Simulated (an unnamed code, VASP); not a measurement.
**NiSe2 (Penroseite): VASP beside the unnamed code**

Aim: how closely do two programs agree when they are given the same cell, functional and k mesh? The cell is taken from a series of runs on this material, whose earlier steps may have relaxed, scaled, displaced or heated it; both programs get it as it stands.

Main program and level: unnamed code; plane waves, with VASP 6.6.1 beside it; PBE.

## Step 1: Set-up

The structure is cubic, space group Pa-3 (No. 205). The conventional cell has a = 5.963 Å, b = 5.963 Å, c = 5.963 Å, α = 90.00°, β = 90.00°, γ = 90.00°. Nearest to Se lie 1 Se at 2.42 Å and 3 Ni at 2.49 Å. Nearest to Ni lie 6 Se at 2.49 Å. Farther neighbours and most contacts between anions are not listed.

As a file:

```
Se Ni
1.0
     5.96290    0.00000    0.00000
     0.00000    5.96290    0.00000
     0.00000    0.00000    5.96290
Se Ni
8 4
Direct
  0.38300 0.11700 0.88300
  0.11700 0.88300 0.38300
  0.88300 0.38300 0.11700
  0.61700 0.61700 0.61700
  0.61700 0.88300 0.11700
  0.88300 0.11700 0.61700
  0.11700 0.61700 0.88300
  0.38300 0.38300 0.38300
  0.00000 0.50000 0.50000
  0.50000 0.50000 0.00000
  0.50000 0.00000 0.50000
  0.00000 0.00000 0.00000
```

## Step 2: VASP: relaxation of cell and atoms, PBE

The relaxed volume is the usual yardstick between codes: in a stiff, nearly cubic crystal its relative difference is about their pressure difference at one cell divided by the bulk modulus.

Lines of VASP's logs that name or quote its potential files are left out.

Input file INCAR:

```
SYSTEM = NiSe2
PREC = Accurate
ENCUT = 600
EDIFF = 1E-07
NELM = 120
ISMEAR = -1
SIGMA = 0.08
LREAL = .FALSE.
ALGO = Normal
GGA = PE
NBANDS = 56
LASPH = .TRUE.
LORBIT = 11
LWAVE = .FALSE.
LCHARG = .FALSE.
ISIF = 3
IBRION = 2
NSW = 80
EDIFFG = -0.005
GGA_COMPAT = .FALSE.
NELMIN = 4
KPAR = 2
```

Input file POSCAR:

```
NiSe2
1.0
    5.9629000000      0.0000000000      0.0000000000
    0.0000000000      5.9629000000      0.0000000000
    0.0000000000      0.0000000000      5.9629000000
Se Ni
8 4
Direct
    0.3830000503      0.1169999497      0.8830000503
    0.1169999497      0.8830000503      0.3830000503
    0.8830000503      0.3830000503      0.1169999497
    0.6169999497      0.6169999497      0.6169999497
    0.6169999497      0.8830000503      0.1169999497
    0.8830000503      0.1169999497      0.6169999497
    0.1169999497      0.6169999497      0.8830000503
    0.3830000503      0.3830000503      0.3830000503
    1.0000000000      0.5000000000      0.5000000000
    0.5000000000      0.5000000000      1.0000000000
    0.5000000000      1.0000000000      0.5000000000
    1.0000000000      1.0000000000      1.0000000000
```

Input file KPOINTS:

```
Automatic mesh
0
Gamma
8 8 8
0 0 0
```

Potentials, in the order of the species: Se and Ni (PBE family, release 64).

Command:

```bash
> mpirun -np 2 vasp_std
```

Numbers of over 12 decimals in the logs are rounded to 6 here.

Output:

```text
[banner, memory and clock lines left out]
running    2 mpi-ranks, on    1 nodes
 distrk:  each k-point on    1 cores,    2 groups
 distr:  one band on    1 cores,    1 groups

 POSCAR found type information on POSCAR SeNi
 POSCAR found :  2 types and      12 ions
 LDA part: xc-table for (Slater+PW92), standard interpolation
 POSCAR, INCAR and KPOINTS ok, starting setup
 FFT: planning ... GRIDC
 FFT: planning ... GRID_SOFT
 FFT: planning ... GRID
 WAVECAR not read
 entering main loop
       N       E                     dE             d eps       ncg     rms          rms(c)
DAV:   1     0.791109844871E+03    0.79111E+03   -0.40368E+04  5040   0.179E+03
DAV:   2     0.523452246841E+02   -0.73876E+03   -0.71279E+03  5096   0.411E+02
DAV:   3    -0.503085902956E+02   -0.10265E+03   -0.97291E+02  6160   0.158E+02
DAV:   4    -0.561671340762E+02   -0.58585E+01   -0.57696E+01  5824   0.368E+01
DAV:   5    -0.563282528241E+02   -0.16112E+00   -0.16089E+00  6424   0.623E+00    0.237E+01
DAV:   6    -0.688436731269E+02   -0.12515E+02   -0.99704E+01  6440   0.117E+02    0.380E+01
DAV:   7    -0.527800699848E+02    0.16064E+02   -0.29074E+01  6224   0.926E+01    0.889E+00
DAV:   8    -0.530545520431E+02   -0.27448E+00   -0.11835E+01  7536   0.286E+01    0.669E+00
DAV:   9    -0.527562684334E+02    0.29828E+00   -0.16237E+00  6864   0.129E+01    0.105E+00
DAV:  10    -0.527512572193E+02    0.50112E-02   -0.53938E-02  5776   0.105E+00    0.714E-01
DAV:  11    -0.527447863553E+02    0.64709E-02   -0.20392E-02  5960   0.511E-01    0.259E-01
DAV:  12    -0.527444671285E+02    0.31923E-03   -0.32406E-03  7488   0.435E-01    0.838E-02
DAV:  13    -0.527445285730E+02   -0.61445E-04   -0.49967E-04  5640   0.124E-01    0.445E-02
DAV:  14    -0.527445137526E+02    0.14820E-04   -0.70005E-05  6344   0.427E-02    0.107E-02
DAV:  15    -0.527445140273E+02   -0.27474E-06   -0.14538E-05  5888   0.231E-02    0.699E-03
DAV:  16    -0.527445139116E+02    0.11568E-06   -0.90858E-07  6776   0.972E-03    0.253E-03
DAV:  17    -0.527445135940E+02    0.31761E-06   -0.28088E-07  4096   0.662E-03    0.174E-03
DAV:  18    -0.527445137258E+02   -0.13180E-06   -0.90598E-08  3224   0.222E-03    0.584E-04
DAV:  19    -0.527445137704E+02   -0.44556E-07   -0.26381E-08  3104   0.711E-04
   1 F= -.52744514E+02 E0= -.52661841E+02  d E =-.527445E+02
[...]
2 F= -.52786132E+02 E0= -.52701358E+02  d E =-.416181E-01
[...]
3 F= -.52787666E+02 E0= -.52702394E+02  d E =-.431519E-01
[...]
4 F= -.52813934E+02 E0= -.52729204E+02  d E =-.262684E-01
[...]
5 F= -.52816974E+02 E0= -.52733042E+02  d E =-.293081E-01
 curvature:  -1.17 expect dE=-0.373E-02 dE for cont linesearch -0.989E-06
 trial: gam= 0.25720 g(F)=  0.915E-03 g(S)=  0.227E-02 ort =-0.220E-03 (trialstep = 0.115E+01)
 search vector abs. value=  0.685E-02
 bond charge predicted
       N       E                     dE             d eps       ncg     rms          rms(c)
DAV:   1    -0.528183397230E+02   -0.13660E-02   -0.37313E-01  5456   0.279E+00    0.498E-01
DAV:   2    -0.528259958534E+02   -0.76561E-02   -0.62627E-02  6616   0.279E+00    0.766E-01
DAV:   3    -0.528189866702E+02    0.70092E-02   -0.21173E-02  6080   0.211E+00    0.159E-01
DAV:   4    -0.528188922770E+02    0.94393E-04   -0.17399E-03  6264   0.258E-01    0.859E-02
DAV:   5    -0.528188289184E+02    0.63359E-04   -0.15187E-04  7016   0.142E-01    0.206E-02
DAV:   6    -0.528188257151E+02    0.32033E-05   -0.43655E-05  6880   0.545E-02    0.715E-03
DAV:   7    -0.528188255488E+02    0.16625E-06   -0.34539E-06  6328   0.120E-02    0.453E-03
DAV:   8    -0.528188258116E+02   -0.26276E-06   -0.10076E-06  6008   0.107E-02    0.289E-03
DAV:   9    -0.528188258921E+02   -0.80462E-07   -0.27412E-07  3968   0.748E-03
   6 F= -.52818826E+02 E0= -.52735215E+02  d E =-.185215E-02
 trial-energy change:   -0.001852  1 .order   -0.001877   -0.003591   -0.000163
 step:   1.2066(harm=  1.2040)  dis= 0.00442  next Energy=   -52.818830 (dE=-0.186E-02)
 reached required accuracy - stopping structural energy minimisation
```

Parts of OUTCAR (step 2):

```text
ion  position               nearest neighbor table
   1  0.383  0.117  0.883-   5 2.42  10 2.49  11 2.49  12 2.49
   2  0.117  0.883  0.383-   6 2.42   9 2.49  11 2.49  12 2.49
   3  0.883  0.383  0.117-   7 2.42   9 2.49  10 2.49  12 2.49
   4  0.617  0.617  0.617-   8 2.42   9 2.49  10 2.49  11 2.49
   5  0.617  0.883  0.117-   1 2.42  10 2.49  11 2.49  12 2.49
   6  0.883  0.117  0.617-   2 2.42   9 2.49  11 2.49  12 2.49
   7  0.117  0.617  0.883-   3 2.42   9 2.49  10 2.49  12 2.49
   8  0.383  0.383  0.383-   4 2.42   9 2.49  10 2.49  11 2.49
   9  0.000  0.500  0.500-   2 2.49   3 2.49   4 2.49   6 2.49   7 2.49   8 2.49
  10  0.500  0.500  0.000-   1 2.49   3 2.49   4 2.49   5 2.49   7 2.49   8 2.49
  11  0.500  0.000  0.500-   1 2.49   2 2.49   4 2.49   5 2.49   6 2.49   8 2.49
  12  0.000  0.000  0.000-   1 2.49   2 2.49   3 2.49   5 2.49   6 2.49   7 2.49

  LATTYP: Found a simple cubic cell.
 ALAT       =     5.9629000000

 Subroutine GETGRP returns: Found 24 space group operations
 (whereof  6 operations were pure point group operations)

The static configuration has the point symmetry S_6 .
 The point group associated with its full space group is T_h .

 Found     45 irreducible k-points:

   k-points           NKPTS =     45   k-points in BZ     NKDIM =     45   number of bands    NBANDS=     56

   dimension x,y,z NGX =    48 NGY =   48 NGZ =   48
   dimension x,y,z NGXF=    96 NGYF=   96 NGZF=   96

   ENCUT  =  600.0 eV  44.10 Ry    6.64 a.u.  11.91 11.91 11.91*2*pi/ulx,y,z

   NELECT =      88.0000    total number of electrons

 k-points in reciprocal lattice and weights: Automatic mesh
   0.00000000  0.00000000  0.00000000       0.002
   0.12500000  0.00000000  0.00000000       0.012
   0.25000000  0.00000000  0.00000000       0.012
   0.37500000  0.00000000  0.00000000       0.012
   0.50000000  0.00000000  0.00000000       0.006
   0.12500000  0.12500000  0.00000000       0.023
   0.25000000  0.12500000  0.00000000       0.023
  -0.12500000  0.25000000  0.00000000       0.023
   0.37500000  0.12500000  0.00000000       0.023
[...]
0.50000000  0.50000000  0.37500000       0.012
   0.50000000  0.50000000  0.50000000       0.002

 average (electrostatic) potential at core
       1 -52.8944       2 -52.8944       3 -52.8944       4 -52.8944       5 -52.8944
       6 -52.8944       7 -52.8944       8 -52.8944       9 -85.1295      10 -85.1295
      11 -85.1295      12 -85.1295

 E-fermi :   6.5318

 k-point     1 :       0.0000    0.0000    0.0000
  band No.  band energies     occupation
    ...
     40       4.7419      2.00000
     41       5.6236      1.99998
     42       5.6236      1.99998
     43       5.6236      1.99998
     44       6.2490      1.94335
     45       7.4912      0.00001
     46       7.4912      0.00001
     47       7.4912      0.00001
     48       8.2080      0.00000
     49       8.2080      0.00000
    ...

 k-point     2 :       0.1250    0.0000    0.0000
  band No.  band energies     occupation
    ...
     40       4.8007      2.00000
     41       5.6246      1.99998
     42       5.6291      1.99997
     43       5.6517      1.99997
     44       6.3202      1.86739
     45       7.4666      0.00002
     46       7.5222      0.00001
     47       7.5573      0.00001
     48       7.7511      0.00000
     49       8.1222      0.00000
    ...

 k-point     3 :       0.2500    0.0000    0.0000
  band No.  band energies     occupation
    ...
     40       4.9100      2.00000
     41       5.6655      1.99996
     42       5.6927      1.99994
     43       5.7648      1.99986
     44       6.4842      1.28901
     45       7.1452      0.00094
     46       7.3546      0.00007
     47       7.6024      0.00000
     48       7.6797      0.00000
     49       7.7370      0.00000
    ...

  Total       -0.0071778     -0.0071778     -0.0071778      0.0000000     -0.0000000     -0.0000000
  in kB       -0.0546523     -0.0546523     -0.0546523      0.0000000     -0.0000000     -0.0000000
  external PRESSURE =      -0.0546523 kB  Pullay stress =       0.0000000 kB

  energy-cutoff  :      600.00
  volume of cell :      210.42
      direct lattice vectors                 reciprocal lattice vectors
     5.947918068  0.000000000  0.000000000     0.168126055  0.000000000 -0.000000000
    -0.000000000  5.947918068 -0.000000000    -0.000000000  0.168126055 -0.000000000
     0.000000000  0.000000000  5.947918068    -0.000000000  0.000000000  0.168126055

 POSITION                                       TOTAL-FORCE (eV/Angst)
 -----------------------------------------------------------------------------------
      2.24599      0.72797      5.21995        -0.001742      0.001742     -0.001742
      0.72797      5.21995      2.24599         0.001742     -0.001742     -0.001742
      5.21995      2.24599      0.72797        -0.001742     -0.001742      0.001742
      3.70193      3.70193      3.70193         0.001742      0.001742      0.001742
      3.70193      5.21995      0.72797         0.001742     -0.001742      0.001742
      5.21995      0.72797      3.70193        -0.001742      0.001742      0.001742
      0.72797      3.70193      5.21995         0.001742      0.001742     -0.001742
      2.24599      2.24599      2.24599        -0.001742     -0.001742     -0.001742
      5.94792      2.97396      2.97396         0.000000     -0.000000     -0.000000
      2.97396      2.97396      5.94792         0.000000     -0.000000     -0.000000
      2.97396      0.00000      2.97396         0.000000     -0.000000     -0.000000
      5.94792      0.00000      5.94792         0.000000     -0.000000     -0.000000
 -----------------------------------------------------------------------------------
    total drift:                               -0.000000     -0.000000     -0.000000

  FREE ENERGIE OF THE ION-ELECTRON SYSTEM (eV)
  ---------------------------------------------------
  free  energy   TOTEN  =       -52.8188258921 eV

  energy  without entropy=      -52.6516032011  energy(sigma->0) =      -52.73521455

 reached required accuracy - stopping structural energy minimisation

 total charge
# of ion       s       p       d       tot
------------------------------------------
    1        1.497   2.194   0.066   3.758
    2        1.497   2.194   0.066   3.758
    3        1.497   2.194   0.066   3.758
    4        1.497   2.194   0.066   3.758
    5        1.497   2.194   0.066   3.758
    6        1.497   2.194   0.066   3.758
    7        1.497   2.194   0.066   3.758
    8        1.497   2.194   0.066   3.758
    9        0.394   0.452   8.376   9.222
   10        0.394   0.452   8.376   9.222
   11        0.394   0.452   8.376   9.222
   12        0.394   0.452   8.376   9.222
--------------------------------------------------
tot         13.555  19.365  34.033  66.954

[... 3 further parts left out ...]
```

CONTCAR:

```
NiSe2
   1.00000000000000
     5.9479180676999093    0.0000000000000000    0.0000000000000000
    -0.0000000000000000    5.9479180676999093   -0.0000000000000000
     0.0000000000000000    0.0000000000000000    5.9479180676999093
  Se              Ni
     8     4
Direct
     0.3776088222113832    0.1223911777886168    0.8776088222113831
     0.1223911777886168    0.8776088222113831    0.3776088222113832
     0.8776088222113831    0.3776088222113832    0.1223911777886168
     0.6223911777886169    0.6223911777886169    0.6223911777886169
     0.6223911777886169    0.8776088222113831    0.1223911777886168
     0.8776088222113831    0.1223911777886168    0.6223911777886169
     0.1223911777886168    0.6223911777886169    0.8776088222113831
     0.3776088222113832    0.3776088222113832    0.3776088222113832
     1.0000000000000000    0.5000000000000000    0.5000000000000000
     0.5000000000000000    0.5000000000000000    1.0000000000000000
     0.5000000000000000    0.0000000000000000    0.5000000000000000
     1.0000000000000000    0.0000000000000000    1.0000000000000000
```

This run has no spin polarisation, so a moment on Ni, if there is one, isn't seen. The run keeps the 24 symmetry operations of its start, so it cannot find a distortion of lower symmetry.

(Part 1 of 2 ends here.)

[Lines on the potential files, build, host, timing and source positions are cut from VASP's logs without a mark.]

[Logs are printed without paths, hosts, clocks, repeated set-up lines and the standing remarks that a program may print on its own settings, such as how far it seeks lower states.]

[Hosts, paths, dates, database ids (printed as entryN), source tags and the programs' standing remarks are cut or masked in the printed files.]

[VASP runs that did not converge can be left out without a line of their own.]
